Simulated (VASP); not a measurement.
# Sb2Os (Pnnm) in VASP: single point with r2SCAN

Aim: the single point of Sb2Os with r2SCAN.

Everything below comes from runs of VASP 6.6.1. Logs are shortened: lines on timing, memory, paths and dates and some standing lists are left out, and cuts for length are marked.

## 1. The cell of the first run

It takes space group Pnnm (No. 58, orthorhombic). Conventional cell: a = 6.001 Å, b = 6.755 Å, c = 3.243 Å, α = 90.00°, β = 90.00°, γ = 90.00°. Within 3.5 Å of Os (site symmetry 2/m) lie 6 Sb at 2.67 Å and 2 Os at 3.24 Å. Sb (site symmetry m) has 3 Os at 2.67 Å and 3 Sb at 2.92 to 3.24 Å within 3.5 Å.

## 2. Single point, r2SCAN

The input, POSCAR:

```
Sb2Os
1.0
    6.0010800000      0.0000000000      0.0000000000
    0.0000000000      6.7548130000      0.0000000000
    0.0000000000      0.0000000000      3.2433160000
Os Sb
2 4
Direct
    0.0000000000      0.0000000000      0.0000000000
    0.5000000000      0.5000000000      0.5000000000
    0.1848000000      0.3596000000      0.0000000000
    0.8152000000      0.6404000000      0.0000000000
    0.6848000000      0.1404000000      0.5000000000
    0.3152000000      0.8596000000      0.5000000000
```

The input, INCAR.step1:

```
SYSTEM = Sb2Os
PREC = Accurate
ENCUT = 520
ISMEAR = 1
SIGMA = 0.2284
LREAL = .False.
LASPH = .True.
NELM = 80
NBANDS = 27
GGA = PE
ALGO = Normal
EDIFF = 1E-4
LWAVE = .True.
LCHARG = .False.
```

The input, INCAR.step2:

```
SYSTEM = Sb2Os
PREC = Accurate
ENCUT = 520
EDIFF = 1E-6
ISMEAR = 1
SIGMA = 0.2284
LREAL = .False.
LASPH = .True.
NELM = 80
ALGO = Normal
ISIF = 2
LWAVE = .False.
LCHARG = .True.
METAGGA = R2SCAN
LMIXTAU = .True.
LELF = .True.
LVHAR = .True.
NBANDS = 27
ISTART = 1
```

The input, KPOINTS:

```
Automatic mesh
0
Gamma
  4 4 8
  0 0 0
```

Potentials or basis: VASP PAW PBE potentials, release 64 (Os, Sb).

Command:

```
$ cat potpaw_PBE.64/Os/POTCAR potpaw_PBE.64/Sb/POTCAR > POTCAR
$ cp INCAR.step1 INCAR
$ mpirun -np 1 vasp_std > vasp.out
$ cp INCAR.step2 INCAR
$ mpirun -np 1 vasp_std > vasp.out
```

OUTCAR:

```text
SYSTEM = Sb2Os
   PREC = Accurate
   ENCUT = 520
   EDIFF = 1E-6
   ISMEAR = 1
   LREAL = .False.
   LASPH = .True.
   NELM = 80
   ISIF = 2
   METAGGA = R2SCAN
   ISTART = 1

 ion  position               nearest neighbor table
   1  0.000  0.000  0.000-   5 2.67   6 2.67   5 2.67   6 2.67   3 2.67   4 2.67
   2  0.500  0.500  0.500-   3 2.67   4 2.67   3 2.67   4 2.67   5 2.67   6 2.67
   3  0.185  0.360  0.000-   2 2.67   2 2.67   1 2.67   4 2.92   5 3.72   5 3.72   5 3.72   5 3.72

   4  0.815  0.640  0.000-   2 2.67   2 2.67   1 2.67   3 2.92   6 3.72   6 3.72   6 3.72   6 3.72

   5  0.685  0.140  0.500-   1 2.67   1 2.67   2 2.67   6 2.92   3 3.72   3 3.72   3 3.72   3 3.72

   6  0.315  0.860  0.500-   1 2.67   1 2.67   2 2.67   5 2.92   4 3.72   4 3.72   4 3.72   4 3.72

  LATTYP: Found a simple orthorhombic cell.
 ALAT       =     3.2433160000
 B/A-ratio  =     1.8502914918
 C/A-ratio  =     2.0826872867

  Lattice vectors:

 A1 = (   0.0000000000,   0.0000000000,   3.2433160000)
 A2 = (   6.0010800000,   0.0000000000,   0.0000000000)
 A3 = (   0.0000000000,   6.7548130000,   0.0000000000)

Analysis of symmetry for initial positions (statically):
=====================================================================
 Subroutine PRICEL returns:
 Original cell was already a primitive cell.

 Routine SETGRP: Setting up the symmetry group for a
 simple orthorhombic supercell.

 Subroutine GETGRP returns: Found  8 space group operations
 (whereof  4 operations were pure point group operations)
 out of a pool of  8 trial point group operations.

The static configuration has the point symmetry C_2h.
 The point group associated with its full space group is D_2h.

Analysis of symmetry for dynamics (positions and initial velocities):
=====================================================================
 Subroutine PRICEL returns:
 Original cell was already a primitive cell.

 Routine SETGRP: Setting up the symmetry group for a
 simple orthorhombic supercell.

 Subroutine GETGRP returns: Found  8 space group operations
 (whereof  4 operations were pure point group operations)
 out of a pool of  8 trial point group operations.

The dynamic configuration has the point symmetry C_2h.
 The point group associated with its full space group is D_2h.

 Subroutine INISYM returns: Found  8 space group operations
 (whereof  4 operations are pure point group operations),
 and found     1 'primitive' translations

[... 105 lines left out ...]
   NSW    =      0    number of steps for IOM
   IBRION =     -1    ionic relax: 0-MD 1-quasi-New 2-CG
   NFREE  =      0    steps in history (QN), initial steepest desc. (CG)
   ISIF   =      2    stress and relaxation
   ISYM   =      2    0-nonsym 1-usesym 2-fastsym
   POTIM  = 0.5000    time-step for ionic-motion
   TEBEG  =    0.0;   TEEND  =   0.0 temperature during run
   PSTRESS=    0.0 pullay stress
   NELECT =      36.0000    total number of electrons
   NUPDOWN=      -1.0000    fix difference up-down
   EMIN   =  10.00;   EMAX   =-10.00  energy-range for DOS
   EFERMI =   0.00;   METHOD = LEGACY
   ISMEAR =     1;   SIGMA  =   0.23  broadening in eV -4-tet -1-fermi 0-gaus
   EFERMI_NEDOS =   21; number of points for ismear=-14 and -15
   IALGO  =     38    algorithm
   IMIX   =      4    mixing-type and parameters
     AMIX     =   0.40;   BMIX     =  1.00
     AMIX_MAG =   1.60;   BMIX_MAG =  1.00
  volume/ion in A,a.u.               =      21.91       147.87
  Fermi-wavevector in a.u.,A,eV,Ry     =   1.063078  2.008925 15.376408  1.130134
  Thomas-Fermi vector in A             =   2.198550
   LORBIT       =      0    0 simple, 1 ext, 2 COOP (PROOUT), +10 PAW based schemes
   METAGGA = R2SCAN    functional components
   LHFCALC =     F    Hartree Fock is set to
   AEXX    =    0.0000 exact exchange contribution
   IVDW    =     0    specifies the selected vdW correction
   LEPSILON=     F    determine dielectric tensor
   LRPA    =     F    only Hartree local field effects (RPA)
 non-spin polarized calculation
 Methfessel and Paxton  Order N= 1 SIGMA  =   0.23
  energy-cutoff  :      520.00
  volume of cell :      131.47
 maximum number of plane-waves:      3576
 NGX is ok and might be reduce to    48
   NGX = 23   NGY = 25   NGZ = 13

 number of electron      35.9999997 magnetization

 Free energy of the ion-electron system (eV)
  ---------------------------------------------------
  ext. energy  EPLUGINS =         0.00000000
  ---------------------------------------------------
  free energy    TOTEN  =      -209.27673793 eV

  energy without entropy =     -209.29457015  energy(sigma->0) =     -209.28268200

 E-fermi :   8.1570     XC(G=0): -11.7593

 val. band max:        8.0515293641   @ k =   0.0000   0.5000   0.1250
 cond. band min:       8.2453810642   @ k =   0.5000   0.5000   0.5000
 fundamental gap:      0.1938517000
 Fermi energy:         8.1569569425

 k-point     1 :       0.0000    0.0000    0.0000
  band No.  band energies     occupation
      1      -4.7306      2.00000
      2      -2.4771      2.00000
      3      -1.4338      2.00000
      4      -1.0656      2.00000
      5       1.5342      2.00000
      6       2.7154      2.00000
[... 709 lines left out ...]
     26      13.0549      0.00000
     27      14.4294      0.00000

 [... further k-points ...]

------------------------ aborting loop because EDIFF is reached ----------------------------------------

  FORCE on cell =-STRESS in cart. coord.  units (eV):
  Direction    XX          YY          ZZ          XY          YZ          ZX
  --------------------------------------------------------------------------------------
  -------------------------------------------------------------------------------------
  Total       -1.1473942     -2.0977430     -0.1569819     -0.0000000      0.0000000      0.0000000
  in kB      -13.9827059    -25.5641198     -1.9130585     -0.0000000      0.0000000      0.0000000
  external PRESSURE =     -13.8199614 kB  Pullay stress =       0.0000000 kB

 VOLUME and BASIS-vectors are now :
 -----------------------------------------------------------------------------
  energy-cutoff  :      520.00
  volume of cell :      131.47
      direct lattice vectors                 reciprocal lattice vectors
     6.001080000  0.000000000  0.000000000     0.166636672  0.000000000  0.000000000
     0.000000000  6.754813000  0.000000000     0.000000000  0.148042588  0.000000000
     0.000000000  0.000000000  3.243316000     0.000000000  0.000000000  0.308326417

 POSITION                                       TOTAL-FORCE (eV/Angst)
 -----------------------------------------------------------------------------------
      0.00000      0.00000      0.00000         0.000000      0.000000      0.000000
      3.00054      3.37741      1.62166         0.000000      0.000000      0.000000
      1.10900      2.42903      0.00000        -0.221807     -0.106534      0.000000
      4.89208      4.32578      0.00000         0.221807      0.106534     -0.000000
      4.10954      0.94838      1.62166        -0.221807      0.106534      0.000000
      1.89154      5.80644      1.62166         0.221807     -0.106534     -0.000000
 -----------------------------------------------------------------------------------
    total drift:                                0.000000     -0.000000     -0.000000

  FREE ENERGIE OF THE ION-ELECTRON SYSTEM (eV)
  ---------------------------------------------------
  free  energy   TOTEN  =      -209.2767379269 eV

  energy  without entropy=     -209.2945701489  energy(sigma->0) =     -209.28268200
```

OUTCAR.step1:

```text
SYSTEM = Sb2Os
   PREC = Accurate
   ENCUT = 520
   ISMEAR = 1
   LREAL = .False.
   LASPH = .True.
[... 964 lines left out ...]
      4.89208      4.32578      0.00000         0.307021      0.201995      0.000000
      4.10954      0.94838      1.62166        -0.307021      0.201995     -0.000000
      1.89154      5.80644      1.62166         0.307021     -0.201995      0.000000
 -----------------------------------------------------------------------------------
    total drift:                                0.000000     -0.000000     -0.000000

  FREE ENERGIE OF THE ION-ELECTRON SYSTEM (eV)
  ---------------------------------------------------
  free  energy   TOTEN  =       -39.1057869780 eV

  energy  without entropy=      -39.1256923222  energy(sigma->0) =      -39.11242209
```

OSZICAR.step1:

```text
N       E                     dE             d eps       ncg     rms          rms(c)
DAV:   1     0.207445428615E+03    0.20745E+03   -0.13579E+04  2430   0.113E+03
DAV:   2    -0.196108764794E+02   -0.22706E+03   -0.21311E+03  2810   0.270E+02
DAV:   3    -0.395272598083E+02   -0.19916E+02   -0.19027E+02  3214   0.787E+01
DAV:   4    -0.399858357812E+02   -0.45858E+00   -0.45523E+00  2902   0.126E+01
DAV:   5    -0.399933794318E+02   -0.75437E-02   -0.75365E-02  3088   0.171E+00    0.155E+01
DAV:   6    -0.393794378981E+02    0.61394E+00   -0.11872E+00  3707   0.688E+00    0.644E+00
DAV:   7    -0.391742163157E+02    0.20522E+00   -0.58165E-01  3128   0.518E+00    0.451E+00
DAV:   8    -0.391053699204E+02    0.68846E-01   -0.18363E-01  3240   0.321E+00    0.289E-01
DAV:   9    -0.391058292755E+02   -0.45936E-03   -0.16242E-02  2759   0.657E-01    0.230E-01
DAV:  10    -0.391057634696E+02    0.65806E-04   -0.11716E-03  2999   0.196E-01    0.118E-01
DAV:  11    -0.391057869780E+02   -0.23508E-04   -0.12218E-04  1463   0.582E-02
   1 F= -.39105787E+02 E0= -.39112422E+02  d E =0.199053E-01
```

Wall time 6.2 min (1 thread of AMD EPYC 7R13 (Zen 3), shared host); peak memory 0.3 GiB.

Results:

```
Free energy            : -209.2767 eV
Pressure               : -1.4 GPa
Largest force          : 0.246 eV/Å
Band gap on the k mesh : 0.44 eV (least direct gap 0.92 eV)
```

Forces in eV/Å, atoms in the order of the input:
```
Os   0.000  0.000  0.000
Os   0.000  0.000  0.000
Sb  -0.222 -0.107  0.000
Sb   0.222  0.107  0.000
Sb  -0.222  0.107  0.000
Sb   0.222 -0.107  0.000
```

Levels at points of the mesh, in eV from the valence-band top:
```tsv
k point	band 16	band 17	band 18	band 19	band 20	band 21
(0.00, 0.00, 0.00)	-0.61	-0.56	-0.44	2.21	2.58	3.57
(0.50, 0.00, 0.00)	-0.86	-0.69	-0.69	3.15	3.15	4.26
(0.00, 0.50, 0.00)	-0.74	-0.43	-0.43	2.62	2.62	3.25
(0.50, 0.50, 0.00)	-1.02	-0.58	-0.58	1.82	1.82	4.33
(0.00, 0.00, 0.50)	-1.53	-0.68	-0.68	1.17	1.17	2.21
(0.50, 0.00, 0.50)	-1.71	-0.86	-0.86	1.47	1.47	2.65
(0.00, 0.50, 0.50)	-1.76	-0.48	-0.48	1.17	1.17	1.55
(0.50, 0.50, 0.50)	-1.64	0.00	0.00	1.21	1.21	2.62
```

Caveat: the PAW data sets were made with another functional, which shifts forces and pressure a little; spin-orbit coupling is left out, which moves the levels of the heavy elements. A k mesh can miss the band edges.
